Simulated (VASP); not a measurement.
# GaAs (F-43m) in VASP: further runs

Runs on GaAs. Level: r2SCAN. Tasks: single point.

Program: VASP 6.6.1. These are calculated values, not measurements. Logs are shortened: lines on timing, memory, paths and dates and some standing lists are left out, and cuts for length are marked.

**What was measured.**

“Evidence of valence band perturbations in GaAsN/GaAs(001): A combined variable-angle spectroscopic ellipsometry and modulated photoreflectance investigation”, 2008, arxiv:0805.2212 reports, for a bulk crystal of GaAs at 300 K: band gap 1.412 ± 0.01 eV (direct); band gap 1.418 ± 0.005 eV (direct).

The runs below are set against these values where they give the same quantity.

## (1) The cell of the first run

The structure is cubic, space group F-43m (No. 216). The conventional cell has a = 5.666 Å, b = 5.666 Å, c = 5.666 Å, α = 90.00°, β = 90.00°, γ = 90.00°. Within 3.2 Å of Ga (site symmetry -43m) lie 4 As at 2.45 Å. Within 3.2 Å of As (site symmetry -43m) lie 4 Ga at 2.45 Å.

## (2) Single point, r2SCAN

Contents of POSCAR:

```
GaAs
1.0
    0.0000000000      2.8332037304      2.8332037304
    2.8332037304      0.0000000000      2.8332037304
    2.8332037304      2.8332037304      0.0000000000
Ga As
1 1
Direct
    0.0000000000      0.0000000000      0.0000000000
    0.2500000000      0.2500000000      0.2500000000
```

Contents of INCAR.step1:

```
SYSTEM = GaAs
ALGO = Normal ; EDIFF = 1E-5
ENCUT = 550 ; GGA = PE
GGA_COMPAT = .False. ; ISMEAR = 0
LASPH = .True. ; LCHARG = .False.
LREAL = .False. ; LWAVE = .True.
NBANDS = 16 ; NELM = 120
PREC = Accurate ; SIGMA = 0.02
```

Contents of INCAR.step2:

```
SYSTEM = GaAs
ALGO = Normal ; EDIFF = 1E-6
ENCUT = 550 ; GGA_COMPAT = .False.
ISIF = 2 ; ISMEAR = 0
ISTART = 1 ; LASPH = .True.
LCHARG = .True. ; LELF = .True.
LMIXTAU = .True. ; LREAL = .False.
LVHAR = .True. ; LWAVE = .False.
METAGGA = R2SCAN ; NBANDS = 16
NELM = 120 ; PREC = Accurate
SIGMA = 0.02
```

Contents of KPOINTS:

```
k-points
0
Gamma
  8 8 8
  0 0 0
```

Potentials or basis: VASP PAW PBE potentials, release 64 (Ga_d, As).

Command:

```sh
$ cat potpaw_PBE.64/Ga_d/POTCAR potpaw_PBE.64/As/POTCAR > POTCAR
$ cp INCAR.step1 INCAR
$ mpirun -np 1 vasp_std > vasp.out
$ cp INCAR.step2 INCAR
$ mpirun -np 1 vasp_std > vasp.out
```

OUTCAR:

```text
SYSTEM = GaAs
   EDIFF = 1E-6
   ENCUT = 550
   ISIF = 2
   ISMEAR = 0
   ISTART = 1
   LASPH = .True.
   LREAL = .False.
   METAGGA = R2SCAN
   NELM = 120
   PREC = Accurate

 ion  position               nearest neighbor table
   1  0.000  0.000  0.000-   2 2.45   2 2.45   2 2.45   2 2.45
   2  0.250  0.250  0.250-   1 2.45   1 2.45   1 2.45   1 2.45

  LATTYP: Found a face centered cubic cell.
 ALAT       =     5.6664074608

  Lattice vectors:

 A1 = (   0.0000000000,   2.8332037304,   2.8332037304)
 A2 = (   2.8332037304,   0.0000000000,   2.8332037304)
 A3 = (   2.8332037304,   2.8332037304,   0.0000000000)

Analysis of symmetry for initial positions (statically):
=====================================================================
 Subroutine PRICEL returns:
 Original cell was already a primitive cell.

 Routine SETGRP: Setting up the symmetry group for a
 face centered cubic supercell.

 Subroutine GETGRP returns: Found 24 space group operations
 (whereof 24 operations were pure point group operations)
 out of a pool of 48 trial point group operations.

The static configuration has the point symmetry T_d .

Analysis of symmetry for dynamics (positions and initial velocities):
=====================================================================
 Subroutine PRICEL returns:
 Original cell was already a primitive cell.

 Routine SETGRP: Setting up the symmetry group for a
 face centered cubic supercell.

 Subroutine GETGRP returns: Found 24 space group operations
 (whereof 24 operations were pure point group operations)
 out of a pool of 48 trial point group operations.

The dynamic configuration has the point symmetry T_d .

 Subroutine INISYM returns: Found 24 space group operations
 (whereof 24 operations are pure point group operations),
 and found     1 'primitive' translations

----------------------------------------------------------------------------------------

                                     Primitive cell

  volume of cell :      45.4845

  direct lattice vectors                    reciprocal lattice vectors
     0.000000000  2.833203730  2.833203730    -0.176478661  0.176478661  0.176478661
     2.833203730  0.000000000  2.833203730     0.176478661 -0.176478661  0.176478661
     2.833203730  2.833203730  0.000000000     0.176478661  0.176478661 -0.176478661

  length of vectors
     4.006755140  4.006755140  4.006755140     0.305670007  0.305670007  0.305670007

  position of ions in fractional coordinates (direct lattice)
     0.000000000  0.000000000  0.000000000
     0.250000000  0.250000000  0.250000000

  ion indices of the primitive-cell ions
   primitive index   ion index
                 1           1
                 2           2

----------------------------------------------------------------------------------------

 KPOINTS: k-points

Automatic generation of k-mesh.
 Grid dimensions read from file:
 generate k-points for:    8    8    8

 Generating k-lattice:

  Cartesian coordinates                     Fractional coordinates (reciprocal lattice)
    -0.022059833  0.022059833  0.022059833     0.125000000  0.000000000  0.000000000
     0.022059833 -0.022059833  0.022059833     0.000000000  0.125000000  0.000000000
     0.022059833  0.022059833 -0.022059833     0.000000000  0.000000000  0.125000000

  Length of vectors
     0.038208751  0.038208751  0.038208751

  Shift w.r.t. Gamma in fractional coordinates (k-lattice)
     0.000000000  0.000000000  0.000000000

 Subroutine IBZKPT returns following result:
 ===========================================

 Found     29 irreducible k-points:

 Following reciprocal coordinates:
            Coordinates               Weight
  0.000000  0.000000  0.000000      1.000000
  0.125000  0.000000  0.000000      8.000000
  0.250000  0.000000  0.000000      8.000000
  0.375000  0.000000  0.000000      8.000000
  0.500000  0.000000  0.000000      4.000000
  0.125000  0.125000  0.000000      6.000000
[... 16 lines left out ...]
  0.500000  0.250000  0.125000     48.000000
 -0.375000  0.250000  0.125000     24.000000
 [... further k-points ...]
   k-points           NKPTS =     29   k-points in BZ     NKDIM =     29   number of bands    NBANDS=     16
   number of dos      NEDOS =    301   number of ions     NIONS =      2
   total plane-waves  NPLWV =  32768
   dimension x,y,z NGX =    32 NGY =   32 NGZ =   32
   dimension x,y,z NGXF=    64 NGYF=   64 NGZF=   64
   ions per type =               1   1
   NGX,Y,Z   is equivalent  to a cutoff of  13.28, 13.28, 13.28 a.u.
   NGXF,Y,Z  is equivalent  to a cutoff of  26.55, 26.55, 26.55 a.u.
 SYSTEM =  GaAs
   PREC   = accura    normal or accurate (medium, high low for compatibility)
   ISTART =      1    job   : 0-new  1-cont  2-samecut
   ICHARG =      0    charge: 1-file 2-atom 10-const
   ISPIN  =      1    spin polarized calculation?
   LNONCOLLINEAR =      F non collinear calculations
   LSORBIT =      F    spin-orbit coupling
   LASPH  =      T    aspherical Exc in radial PAW
   ENCUT  =  550.0 eV  40.42 Ry    6.36 a.u.   7.66  7.66  7.66*2*pi/ulx,y,z
   NELM   =    120;   NELMIN=  2; NELMDL=  0     # of ELM steps
   EDIFF  = 0.1E-05   stopping-criterion for ELM
   LREAL  =      F    real-space projection
[... 7 lines left out ...]
   TEBEG  =    0.0;   TEEND  =   0.0 temperature during run
   PSTRESS=    0.0 pullay stress
   NELECT =      18.0000    total number of electrons
   NUPDOWN=      -1.0000    fix difference up-down
   EMIN   =  10.00;   EMAX   =-10.00  energy-range for DOS
   EFERMI =   0.00;   METHOD = LEGACY
   ISMEAR =     0;   SIGMA  =   0.02  broadening in eV -4-tet -1-fermi 0-gaus
   EFERMI_NEDOS =   21; number of points for ismear=-14 and -15
   IALGO  =     38    algorithm
   IMIX   =      4    mixing-type and parameters
     AMIX     =   0.40;   BMIX     =  1.00
     AMIX_MAG =   1.60;   BMIX_MAG =  1.00
  volume/ion in A,a.u.               =      22.74       153.47
  Fermi-wavevector in a.u.,A,eV,Ry     =   1.201926  2.271311 19.655343  1.444627
  Thomas-Fermi vector in A             =   2.337722
   LORBIT       =      0    0 simple, 1 ext, 2 COOP (PROOUT), +10 PAW based schemes
   METAGGA = R2SCAN    functional components
   LHFCALC =     F    Hartree Fock is set to
   AEXX    =    0.0000 exact exchange contribution
   IVDW    =     0    specifies the selected vdW correction
   LEPSILON=     F    determine dielectric tensor
   LRPA    =     F    only Hartree local field effects (RPA)
 non-spin polarized calculation
 Gauss-broadening in eV      SIGMA  =   0.02
  energy-cutoff  :      550.00
  volume of cell :       45.48
 maximum number of plane-waves:      1363
   NGX = 15   NGY = 15   NGZ = 15

 number of electron      18.0000010 magnetization

 Free energy of the ion-electron system (eV)
  ---------------------------------------------------
  ext. energy  EPLUGINS =         0.00000000
  ---------------------------------------------------
  free energy    TOTEN  =       -27.05319321 eV

  energy without entropy =      -27.05319321  energy(sigma->0) =      -27.05319321

 E-fermi :   3.7146     XC(G=0): -10.2229

 val. band max:        3.6159888173   @ k =   0.0000   0.0000   0.0000
 cond. band min:       4.5580942596   @ k =   0.0000   0.0000   0.0000
 fundamental gap:      0.9421054424
 Fermi energy:         3.7145758775

 k-point     1 :       0.0000    0.0000    0.0000
  band No.  band energies     occupation
      1     -11.6088      2.00000
      2     -11.6088      2.00000
      3     -11.6088      2.00000
      4     -11.5208      2.00000
      5     -11.5208      2.00000
      6      -9.5446      2.00000
[... 8 lines left out ...]
     15      14.2310      0.00000
     16      14.2310      0.00000

 k-point     2 :       0.1250    0.0000    0.0000
  band No.  band energies     occupation
      1     -11.6237      2.00000
      2     -11.6051      2.00000
      3     -11.6051      2.00000
      4     -11.5209      2.00000
      5     -11.5209      2.00000
      6      -9.3540      2.00000
[... 8 lines left out ...]
     15      13.3975      0.00000
     16      13.3975      0.00000

 k-point     3 :       0.2500    0.0000    0.0000
  band No.  band energies     occupation
      1     -11.6557      2.00000
      2     -11.5969      2.00000
      3     -11.5969      2.00000
      4     -11.5204      2.00000
      5     -11.5204      2.00000
      6      -8.8234      2.00000
[... 8 lines left out ...]
     15      13.1603      0.00000
     16      13.2028      0.00000

 k-point     4 :       0.3750    0.0000    0.0000
  band No.  band energies     occupation
      1     -11.6839      2.00000
      2     -11.5902      2.00000
      3     -11.5902      2.00000
      4     -11.5184      2.00000
      5     -11.5184      2.00000
      6      -8.1158      2.00000
[... 8 lines left out ...]
     15      14.3783      0.00000
     16      14.3783      0.00000

 k-point     5 :       0.5000    0.0000    0.0000
  band No.  band energies     occupation
      1     -11.6947      2.00000
      2     -11.5879      2.00000
      3     -11.5879      2.00000
      4     -11.5170      2.00000
      5     -11.5170      2.00000
      6      -7.7144      2.00000
[... 8 lines left out ...]
     15      16.1459      0.00000
     16      16.1459      0.00000

 k-point     6 :       0.1250    0.1250    0.0000
  band No.  band energies     occupation
      1     -11.6319      2.00000
      2     -11.6015      2.00000
      3     -11.6015      2.00000
      4     -11.5238      2.00000
      5     -11.5188      2.00000
      6      -9.2906      2.00000
[... 8 lines left out ...]
     15      13.1399      0.00000
     16      14.4947      0.00000
[... 267 lines left out ...]
 k-point    21 :       0.5000    0.5000    0.0000
  band No.  band energies     occupation
      1     -11.7278      2.00000
      2     -11.5572      2.00000
      3     -11.5572      2.00000
      4     -11.5469      2.00000
      5     -11.5073      2.00000
      6      -6.9473      2.00000
[... 8 lines left out ...]
     15      17.6141      0.00000
     16      17.6173      0.00000

 k-point    22 :       0.3750    0.2500    0.1250
  band No.  band energies     occupation
      1     -11.6797      2.00000
      2     -11.5871      2.00000
      3     -11.5842      2.00000
      4     -11.5289      2.00000
      5     -11.5154      2.00000
      6      -8.3771      2.00000
[... 8 lines left out ...]
     15      15.1705      0.00000
     16      15.7048      0.00000

 k-point    23 :       0.5000    0.2500    0.1250
  band No.  band energies     occupation
      1     -11.6974      2.00000
      2     -11.5828      2.00000
      3     -11.5771      2.00000
      4     -11.5277      2.00000
      5     -11.5158      2.00000
      6      -7.7233      2.00000
[... 8 lines left out ...]
     15      15.0817      0.00000
     16      16.5822      0.00000

 k-point    24 :      -0.3750    0.2500    0.1250
  band No.  band energies     occupation
      1     -11.7041      2.00000
      2     -11.5817      2.00000
      3     -11.5744      2.00000
      4     -11.5253      2.00000
      5     -11.5171      2.00000
      6      -7.3596      2.00000
[... 8 lines left out ...]
     15      15.8941      0.00000
     16      16.4630      0.00000

 [... further k-points ...]

------------------------ aborting loop because EDIFF is reached ----------------------------------------

  FORCE on cell =-STRESS in cart. coord.  units (eV):
  Direction    XX          YY          ZZ          XY          YZ          ZX
  --------------------------------------------------------------------------------------
  -------------------------------------------------------------------------------------
  Total        0.0322517      0.0322517      0.0322517     -0.0000000     -0.0000000      0.0000000
  in kB        1.1360554      1.1360554      1.1360554     -0.0000000     -0.0000000      0.0000000
  external PRESSURE =       1.1360554 kB  Pullay stress =       0.0000000 kB

 VOLUME and BASIS-vectors are now :
 -----------------------------------------------------------------------------
  energy-cutoff  :      550.00
  volume of cell :       45.48
      direct lattice vectors                 reciprocal lattice vectors
     0.000000000  2.833203730  2.833203730    -0.176478661  0.176478661  0.176478661
     2.833203730  0.000000000  2.833203730     0.176478661 -0.176478661  0.176478661
     2.833203730  2.833203730  0.000000000     0.176478661  0.176478661 -0.176478661

 POSITION                                       TOTAL-FORCE (eV/Angst)
 -----------------------------------------------------------------------------------
      0.00000      0.00000      0.00000        -0.000000     -0.000000     -0.000000
      1.41660      1.41660      1.41660         0.000000      0.000000      0.000000
 -----------------------------------------------------------------------------------
    total drift:                               -0.000000     -0.000000     -0.000000

  FREE ENERGIE OF THE ION-ELECTRON SYSTEM (eV)
  ---------------------------------------------------
  free  energy   TOTEN  =       -27.0531932120 eV

  energy  without entropy=      -27.0531932120  energy(sigma->0) =      -27.05319321
```

It took 48 s on 1 thread of Intel Xeon (Emerald Rapids), shared host; peak memory 0.19 GiB.

What came out:

* Free energy: -27.0532 eV
* Pressure: 0.1 GPa
* Band gap on the k mesh: 0.94 eV

Caveat: the PAW data sets were made with another functional, which shifts forces and pressure a little.

## (3) Single point, r2SCAN

POSCAR is that of step 2.

Contents of INCAR.step1:

```
  PREC = Accurate
  ENCUT = 550
  ISMEAR = 0
  SIGMA = 0.02
  LREAL = False
  LASPH = True
  NELM = 120
  NBANDS = 16
  GGA = PE
  ALGO = Normal
  EDIFF = 1E-5
  LWAVE = True
  LCHARG = False
  GGA_COMPAT = False
```

Contents of INCAR.step2:

```
  PREC = Accurate
  ENCUT = 550
  EDIFF = 1E-6
  ISMEAR = 0
  SIGMA = 0.02
  LREAL = False
  LASPH = True
  NELM = 120
  ALGO = Normal
  ISIF = 2
  LWAVE = False
  LCHARG = True
  METAGGA = R2SCAN
  LMIXTAU = True
  LELF = True
  LVHAR = True
  NBANDS = 16
  ISTART = 1
  GGA_COMPAT = False
```

Contents of KPOINTS:

```
regular mesh
0
Gamma
  8 8 8
```

Potentials or basis: VASP PAW PBE potentials, release 64 (Ga_d, As).

Command:

```sh
$ cat potpaw_PBE.64/Ga_d/POTCAR potpaw_PBE.64/As/POTCAR > POTCAR
$ cp INCAR.step1 INCAR
$ mpirun -np 1 vasp_std > vasp.out
$ cp INCAR.step2 INCAR
$ mpirun -np 1 vasp_std > vasp.out
```

Run time: 63 s. Hardware: 1 thread of Intel Xeon 8481C, shared host; peak memory 0.19 GiB.

Results (log left out):

```yaml
Free_energy: -27.0532 eV
Pressure: 0.1 GPa
Band_gap_on_the_k_mesh: 0.94 eV
```

Levels at points of the mesh, in eV from the valence-band top:
| k point | band 7 | band 8 | band 9 | band 10 | band 11 | band 12 |
| --- | --- | --- | --- | --- | --- | --- |
| (0.00, 0.00, 0.00) | 0.00 | 0.00 | 0.00 | 0.94 | 4.04 | 4.04 |
| (0.50, 0.00, 0.00) | -6.78 | -1.17 | -1.17 | 1.34 | 4.98 | 4.98 |
| (0.50, 0.50, 0.00) | -6.96 | -2.75 | -2.75 | 1.77 | 1.95 | 10.81 |

Caveat: the PAW data sets were made with another functional, which shifts forces and pressure a little.

## (4) Comparison with measurements

Step 2. A measured gap of GaAs is 1.412 eV (direct; 300 K; “Evidence of valence band perturbations in GaAsN/GaAs(001): A combined variable-angle spectroscopic ellipsometry and modulated photoreflectance investigation”, 2008, arxiv:0805.2212); the calculated 0.94 eV misses it by -0.47 eV. 3 values of this kind are on record (1.412 to 1.51 eV); this one was drawn at random among those near their median, those with a stated uncertainty first. Spin-orbit coupling on As, Ga is left out. The value is that of r2SCAN on a finite k mesh, which can miss the band edges, without temperature or zero-point motion.

Step 3. Measured gap of GaAs: 1.418 eV (direct; 300 K; “Evidence of valence band perturbations in GaAsN/GaAs(001): A combined variable-angle spectroscopic ellipsometry and modulated photoreflectance investigation”, 2008, arxiv:0805.2212). This calculation gives 0.94 eV (-0.48 eV). 3 values of this kind are on record (1.412 to 1.51 eV); this one was drawn at random among those near their median, those with a stated uncertainty first. Spin-orbit coupling on As, Ga is left out. The value is that of r2SCAN on a finite k mesh, which can miss the band edges, without temperature or zero-point motion.
